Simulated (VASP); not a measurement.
# LaAu (Cmcm) in VASP: single point with PBEsol

Aim: the single point of LaAu with PBEsol.

Everything below comes from runs of VASP 6.6.1. Logs are shortened: lines on timing, memory, paths and dates and some standing lists are left out, and cuts for length are marked.

## 1. The cell of the first run

Symmetry: Cmcm, No. 63, orthorhombic system. The conventional cell has a = 3.993 Å, b = 11.561 Å, c = 4.793 Å, α = 90.00°, β = 90.00°, γ = 90.00°. Within 4.2 Å of La (site symmetry m2m) lie 7 Au at 3.17 to 3.25 Å and 8 La at 3.94 to 4.10 Å. Au (site symmetry m2m) has 4 Au at 3.13 to 3.99 Å and 7 La at 3.17 to 3.25 Å within 4.1 Å.

## 2. Single point, PBEsol

Contents of INCAR:

```
ALGO     = Normal         # electronic algorithm
EDIFF    = 1E-6           # SCF threshold, eV
ENCUT    = 520            # plane-wave cutoff, eV
GGA      = PS             # functional
ISIF     = 2              # what is computed and relaxed
ISMEAR   = 1              # smearing method
LASPH    = T              # aspherical terms in the spheres
LCHARG   = F              # write CHGCAR
LREAL    = F              # projectors in reciprocal space
LWAVE    = F              # write WAVECAR
NBANDS   = 30             # bands
NELM     = 80             # most SCF steps
PREC     = Accurate       # precision mode
SIGMA    = 0.15           # smearing width, eV
```

Contents of KPOINTS:

```
k-points
0
Gamma
  6 6 5
```

Contents of POSCAR:

```
LaAu
1.0
    1.9963330000     -5.7803100000      0.0000000000
    1.9963330000      5.7803100000      0.0000000000
    0.0000000000      0.0000000000      4.7928640000
La Au
2 2
Direct
    0.8649830000      0.1350170000      0.7500000000
    0.1350170000      0.8649830000      0.2500000000
    0.5869990000      0.4130010000      0.7500000000
    0.4130010000      0.5869990000      0.2500000000
```

Potentials or basis: VASP PAW PBE potentials, release 64 (La, Au).

Run with:

```console
$ cat potpaw_PBE.64/La/POTCAR potpaw_PBE.64/Au/POTCAR > POTCAR
$ mpirun -np 1 vasp_std > vasp.out
```

OUTCAR:

```text
EDIFF = 1E-6
   ENCUT = 520
   GGA = PS
   ISIF = 2
   ISMEAR = 1
   LASPH = T
   LREAL = F
   NELM = 80
   PREC = Accurate

 ion  position               nearest neighbor table
   1  0.865  0.135  0.750-   4 3.17   4 3.17   4 3.17   4 3.17   3 3.21   3 3.25   3 3.25
   2  0.135  0.865  0.250-   3 3.17   3 3.17   3 3.17   3 3.17   4 3.21   4 3.25   4 3.25
   3  0.587  0.413  0.750-   4 3.13   4 3.13   2 3.17   2 3.17   2 3.17   2 3.17   1 3.21   1 3.25
                             1 3.25
   4  0.413  0.587  0.250-   3 3.13   3 3.13   1 3.17   1 3.17   1 3.17   1 3.17   2 3.21   2 3.25
                             2 3.25

  LATTYP: Found a base centered orthorhombic cell.
 ALAT       =     3.9926660000
 B/A-ratio  =     2.8954638329
 C/A-ratio  =     1.2004169645

  Lattice vectors:

 A1 = (   1.9963330000,  -5.7803100000,   0.0000000000)
 A2 = (   1.9963330000,   5.7803100000,   0.0000000000)
 A3 = (   0.0000000000,   0.0000000000,   4.7928640000)

Analysis of symmetry for initial positions (statically):
=====================================================================
 Subroutine PRICEL returns:
 Original cell was already a primitive cell.

 Routine SETGRP: Setting up the symmetry group for a
 base centered orthorhombic supercell.

 Subroutine GETGRP returns: Found  8 space group operations
 (whereof  4 operations were pure point group operations)
 out of a pool of  8 trial point group operations.

The static configuration has the point symmetry C_2h.
 The point group associated with its full space group is D_2h.

Analysis of symmetry for dynamics (positions and initial velocities):
=====================================================================
 Subroutine PRICEL returns:
 Original cell was already a primitive cell.

 Routine SETGRP: Setting up the symmetry group for a
 base centered orthorhombic supercell.

 Subroutine GETGRP returns: Found  8 space group operations
 (whereof  4 operations were pure point group operations)
 out of a pool of  8 trial point group operations.

The dynamic configuration has the point symmetry C_2h.
 The point group associated with its full space group is D_2h.

 Subroutine INISYM returns: Found  8 space group operations
 (whereof  4 operations are pure point group operations),
 and found     1 'primitive' translations

----------------------------------------------------------------------------------------

                                     Primitive cell

  volume of cell :     110.6138

  direct lattice vectors                    reciprocal lattice vectors
     1.996333000 -5.780310000  0.000000000     0.250459217 -0.086500551  0.000000000
     1.996333000  5.780310000  0.000000000     0.250459217  0.086500551  0.000000000
     0.000000000  0.000000000  4.792864000     0.000000000  0.000000000  0.208643517

  length of vectors
     6.115335571  6.115335571  4.792864000     0.264975781  0.264975781  0.208643517

  position of ions in fractional coordinates (direct lattice)
     0.864983000  0.135017000  0.750000000
     0.135017000  0.864983000  0.250000000
     0.586999000  0.413001000  0.750000000
     0.413001000  0.586999000  0.250000000

  ion indices of the primitive-cell ions
   primitive index   ion index
                 1           1
                 2           2
                 3           3
                 4           4

----------------------------------------------------------------------------------------

 KPOINTS: k-points

Automatic generation of k-mesh.
 Grid dimensions read from file:
 generate k-points for:    6    6    5

 Generating k-lattice:

  Cartesian coordinates                     Fractional coordinates (reciprocal lattice)
     0.041743203 -0.014416759  0.000000000     0.166666667  0.000000000  0.000000000
     0.041743203  0.014416759  0.000000000     0.000000000  0.166666667  0.000000000
     0.000000000  0.000000000  0.041728703     0.000000000  0.000000000  0.200000000

  Length of vectors
     0.044162630  0.044162630  0.041728703

  Shift w.r.t. Gamma in fractional coordinates (k-lattice)
     0.000000000  0.000000000  0.000000000

 Subroutine IBZKPT returns following result:
 ===========================================

 Found     39 irreducible k-points:

 Following reciprocal coordinates:
            Coordinates               Weight
  0.000000  0.000000  0.000000      1.000000
  0.166667  0.000000  0.000000      4.000000
  0.333333  0.000000  0.000000      4.000000
  0.500000 -0.000000  0.000000      2.000000
  0.166667  0.166667  0.000000      2.000000
  0.333333  0.166667  0.000000      4.000000
[... 16 lines left out ...]
  0.333333  0.333333  0.200000      4.000000
  0.500000  0.333333  0.200000      8.000000
 [... further k-points ...]
   k-points           NKPTS =     39   k-points in BZ     NKDIM =     39   number of bands    NBANDS=     30
   number of dos      NEDOS =    301   number of ions     NIONS =      4
   total plane-waves  NPLWV =  82944
   dimension x,y,z NGX =    48 NGY =   48 NGZ =   36
   dimension x,y,z NGXF=    96 NGYF=   96 NGZF=   72
   ions per type =               2   2
   NGX,Y,Z   is equivalent  to a cutoff of  13.05, 13.05, 12.49 a.u.
   NGXF,Y,Z  is equivalent  to a cutoff of  26.10, 26.10, 24.97 a.u.
 SYSTEM =  unknown system
   PREC   = accura    normal or accurate (medium, high low for compatibility)
   ISTART =      0    job   : 0-new  1-cont  2-samecut
   ICHARG =      2    charge: 1-file 2-atom 10-const
   ISPIN  =      1    spin polarized calculation?
   LNONCOLLINEAR =      F non collinear calculations
   LSORBIT =      F    spin-orbit coupling
   LASPH  =      T    aspherical Exc in radial PAW
   ENCUT  =  520.0 eV  38.22 Ry    6.18 a.u.  11.37 11.37  8.91*2*pi/ulx,y,z
   NELM   =     80;   NELMIN=  2; NELMDL= -5     # of ELM steps
   EDIFF  = 0.1E-05   stopping-criterion for ELM
   LREAL  =      F    real-space projection
   EDIFFG = 0.1E-04   stopping-criterion for IOM
   NSW    =      0    number of steps for IOM
   IBRION =     -1    ionic relax: 0-MD 1-quasi-New 2-CG
   NFREE  =      0    steps in history (QN), initial steepest desc. (CG)
   ISIF   =      2    stress and relaxation
   ISYM   =      2    0-nonsym 1-usesym 2-fastsym
   POTIM  = 0.5000    time-step for ionic-motion
   TEBEG  =    0.0;   TEEND  =   0.0 temperature during run
   PSTRESS=    0.0 pullay stress
   NELECT =      44.0000    total number of electrons
   NUPDOWN=      -1.0000    fix difference up-down
   EMIN   =  10.00;   EMAX   =-10.00  energy-range for DOS
   EFERMI =   0.00;   METHOD = LEGACY
   ISMEAR =     1;   SIGMA  =   0.15  broadening in eV -4-tet -1-fermi 0-gaus
   EFERMI_NEDOS =   21; number of points for ismear=-14 and -15
   IALGO  =     38    algorithm
   IMIX   =      4    mixing-type and parameters
     AMIX     =   0.40;   BMIX     =  1.00
     AMIX_MAG =   1.60;   BMIX_MAG =  1.00
  volume/ion in A,a.u.               =      27.65       186.61
  Fermi-wavevector in a.u.,A,eV,Ry     =   1.203989  2.275210 19.722875  1.449590
  Thomas-Fermi vector in A             =   2.339727
   LORBIT       =      0    0 simple, 1 ext, 2 COOP (PROOUT), +10 PAW based schemes
   GGA     = PS    functional components
   LHFCALC =     F    Hartree Fock is set to
   AEXX    =    0.0000 exact exchange contribution
   IVDW    =     0    specifies the selected vdW correction
   LEPSILON=     F    determine dielectric tensor
   LRPA    =     F    only Hartree local field effects (RPA)
 non-spin polarized calculation
 Methfessel and Paxton  Order N= 1 SIGMA  =   0.15
  energy-cutoff  :      520.00
  volume of cell :      110.61
 maximum number of plane-waves:      3004
 NGX is ok and might be reduce to    48
   NGX = 23   NGY = 23   NGZ = 17

 number of electron      44.0000001 magnetization

 Free energy of the ion-electron system (eV)
  ---------------------------------------------------
  ext. energy  EPLUGINS =         0.00000000
  ---------------------------------------------------
  free energy    TOTEN  =       -21.67979947 eV

  energy without entropy =      -21.68114174  energy(sigma->0) =      -21.68024689

 E-fermi :   8.2115     XC(G=0): -10.5747

 val. band max:        8.2088555536   @ k =   0.1667   0.0000   0.4000
 cond. band min:       8.2483226833   @ k =   0.5000  -0.0000   0.4000
 fundamental gap:      0.0394671297
 Fermi energy:         8.2114794114

 k-point     1 :       0.0000    0.0000    0.0000
  band No.  band energies     occupation
      1     -24.7721      2.00000
      2     -24.6867      2.00000
      3      -8.7484      2.00000
      4      -8.5943      2.00000
      5      -8.2769      2.00000
      6      -8.2492      2.00000
[... 22 lines left out ...]
     29       9.8560     -0.00000
     30       9.9914     -0.00000

 k-point     2 :       0.1667    0.0000    0.0000
  band No.  band energies     occupation
      1     -24.7588      2.00000
      2     -24.6829      2.00000
      3      -8.7188      2.00000
      4      -8.5750      2.00000
      5      -8.4217      2.00000
      6      -8.3453      2.00000
[... 22 lines left out ...]
     29       9.7876     -0.00000
     30       9.9761     -0.00000

 k-point     3 :       0.3333    0.0000    0.0000
  band No.  band energies     occupation
      1     -24.7302      2.00000
      2     -24.6774      2.00000
      3      -8.7143      2.00000
      4      -8.6877      2.00000
      5      -8.5274      2.00000
      6      -8.5153      2.00000
[... 22 lines left out ...]
     29       9.9014     -0.00000
     30       9.9274     -0.00000

 k-point     4 :       0.5000   -0.0000    0.0000
  band No.  band energies     occupation
      1     -24.7135      2.00000
      2     -24.6769      2.00000
      3      -8.8314      2.00000
      4      -8.7672      2.00000
      5      -8.5078      2.00000
      6      -8.4947      2.00000
[... 616 lines left out ...]
     29       9.9082     -0.00000
     30       9.9758     -0.00000

 k-point    23 :       0.3333    0.3333    0.2000
  band No.  band energies     occupation
      1     -24.7086      2.00000
      2     -24.6968      2.00000
      3      -8.7366      2.00000
      4      -8.6588      2.00000
      5      -8.5668      2.00000
      6      -8.4571      2.00000
[... 22 lines left out ...]
     29       9.8689     -0.00000
     30       9.8872     -0.00000

 k-point    24 :       0.5000    0.3333    0.2000
  band No.  band energies     occupation
      1     -24.7271      2.00000
      2     -24.7106      2.00000
      3      -8.6985      2.00000
      4      -8.6060      2.00000
      5      -8.4481      2.00000
      6      -8.3380      2.00000
[... 22 lines left out ...]
     29       9.9087     -0.00000
     30       9.9245     -0.00000

 [... further k-points ...]
[... 5 lines left out ...]
  --------------------------------------------------------------------------------------
  -------------------------------------------------------------------------------------
  Total       -1.8857547     -2.0089407     -1.8936340      0.0000000      0.0000000      0.0000000
  in kB      -27.3140795    -29.0983580    -27.4282064      0.0000000      0.0000000      0.0000000
  external PRESSURE =     -27.9468813 kB  Pullay stress =       0.0000000 kB

 VOLUME and BASIS-vectors are now :
 -----------------------------------------------------------------------------
  energy-cutoff  :      520.00
  volume of cell :      110.61
      direct lattice vectors                 reciprocal lattice vectors
     1.996333000 -5.780310000  0.000000000     0.250459217 -0.086500551  0.000000000
     1.996333000  5.780310000  0.000000000     0.250459217  0.086500551  0.000000000
     0.000000000  0.000000000  4.792864000     0.000000000  0.000000000  0.208643517

 POSITION                                       TOTAL-FORCE (eV/Angst)
 -----------------------------------------------------------------------------------
      1.99633     -4.21943      3.59465         0.000000     -0.023715     -0.000000
      1.99633      4.21943      1.19822         0.000000      0.023715     -0.000000
      1.99633     -1.00576      3.59465         0.000000      0.076613      0.000000
      1.99633      1.00576      1.19822         0.000000     -0.076613     -0.000000
 -----------------------------------------------------------------------------------
    total drift:                               -0.000000     -0.000000      0.000000

  FREE ENERGIE OF THE ION-ELECTRON SYSTEM (eV)
  ---------------------------------------------------
  free  energy   TOTEN  =       -21.6797994672 eV

  energy  without entropy=      -21.6811417400  energy(sigma->0) =      -21.68024689
```

Run time: 1.8 min. Hardware: 1 thread of AMD EPYC 9R45 (Zen 5), shared host; peak memory 0.32 GiB.

Results:

```
Free energy            : -21.6798 eV
Pressure               : -2.8 GPa
Largest force          : 0.077 eV/Å
Band gap on the k mesh : zero (band 22 reaches 8.78 eV, above the bottom of band 23 at 7.21 eV)
```

Forces on the atoms (eV/Å):
```
La   0.000 -0.024  0.000
La   0.000  0.024  0.000
Au   0.000  0.077  0.000
Au   0.000 -0.077  0.000
```

Stress tensor (GPa, compression positive):
```
-2.73  0.00  0.00
 0.00 -2.91  0.00
 0.00  0.00 -2.74
```

Levels at points of the mesh, in eV from the Fermi level:
| k point | band 20 | band 21 | band 22 | band 23 | band 24 | band 25 |
| --- | --- | --- | --- | --- | --- | --- |
| (0.00, 0.00, 0.00) | -3.38 | 0.39 | 0.49 | 0.76 | 1.18 | 1.19 |
| (0.50, 0.00, 0.00) | -2.45 | -1.17 | -1.14 | -0.98 | -0.20 | 0.77 |
| (0.50, 0.50, 0.00) | -3.57 | -0.31 | 0.41 | 0.43 | 0.69 | 1.46 |

Caveat: the PAW data sets were made with another functional, which shifts forces and pressure a little; spin-orbit coupling is left out, which moves the levels of the heavy elements.
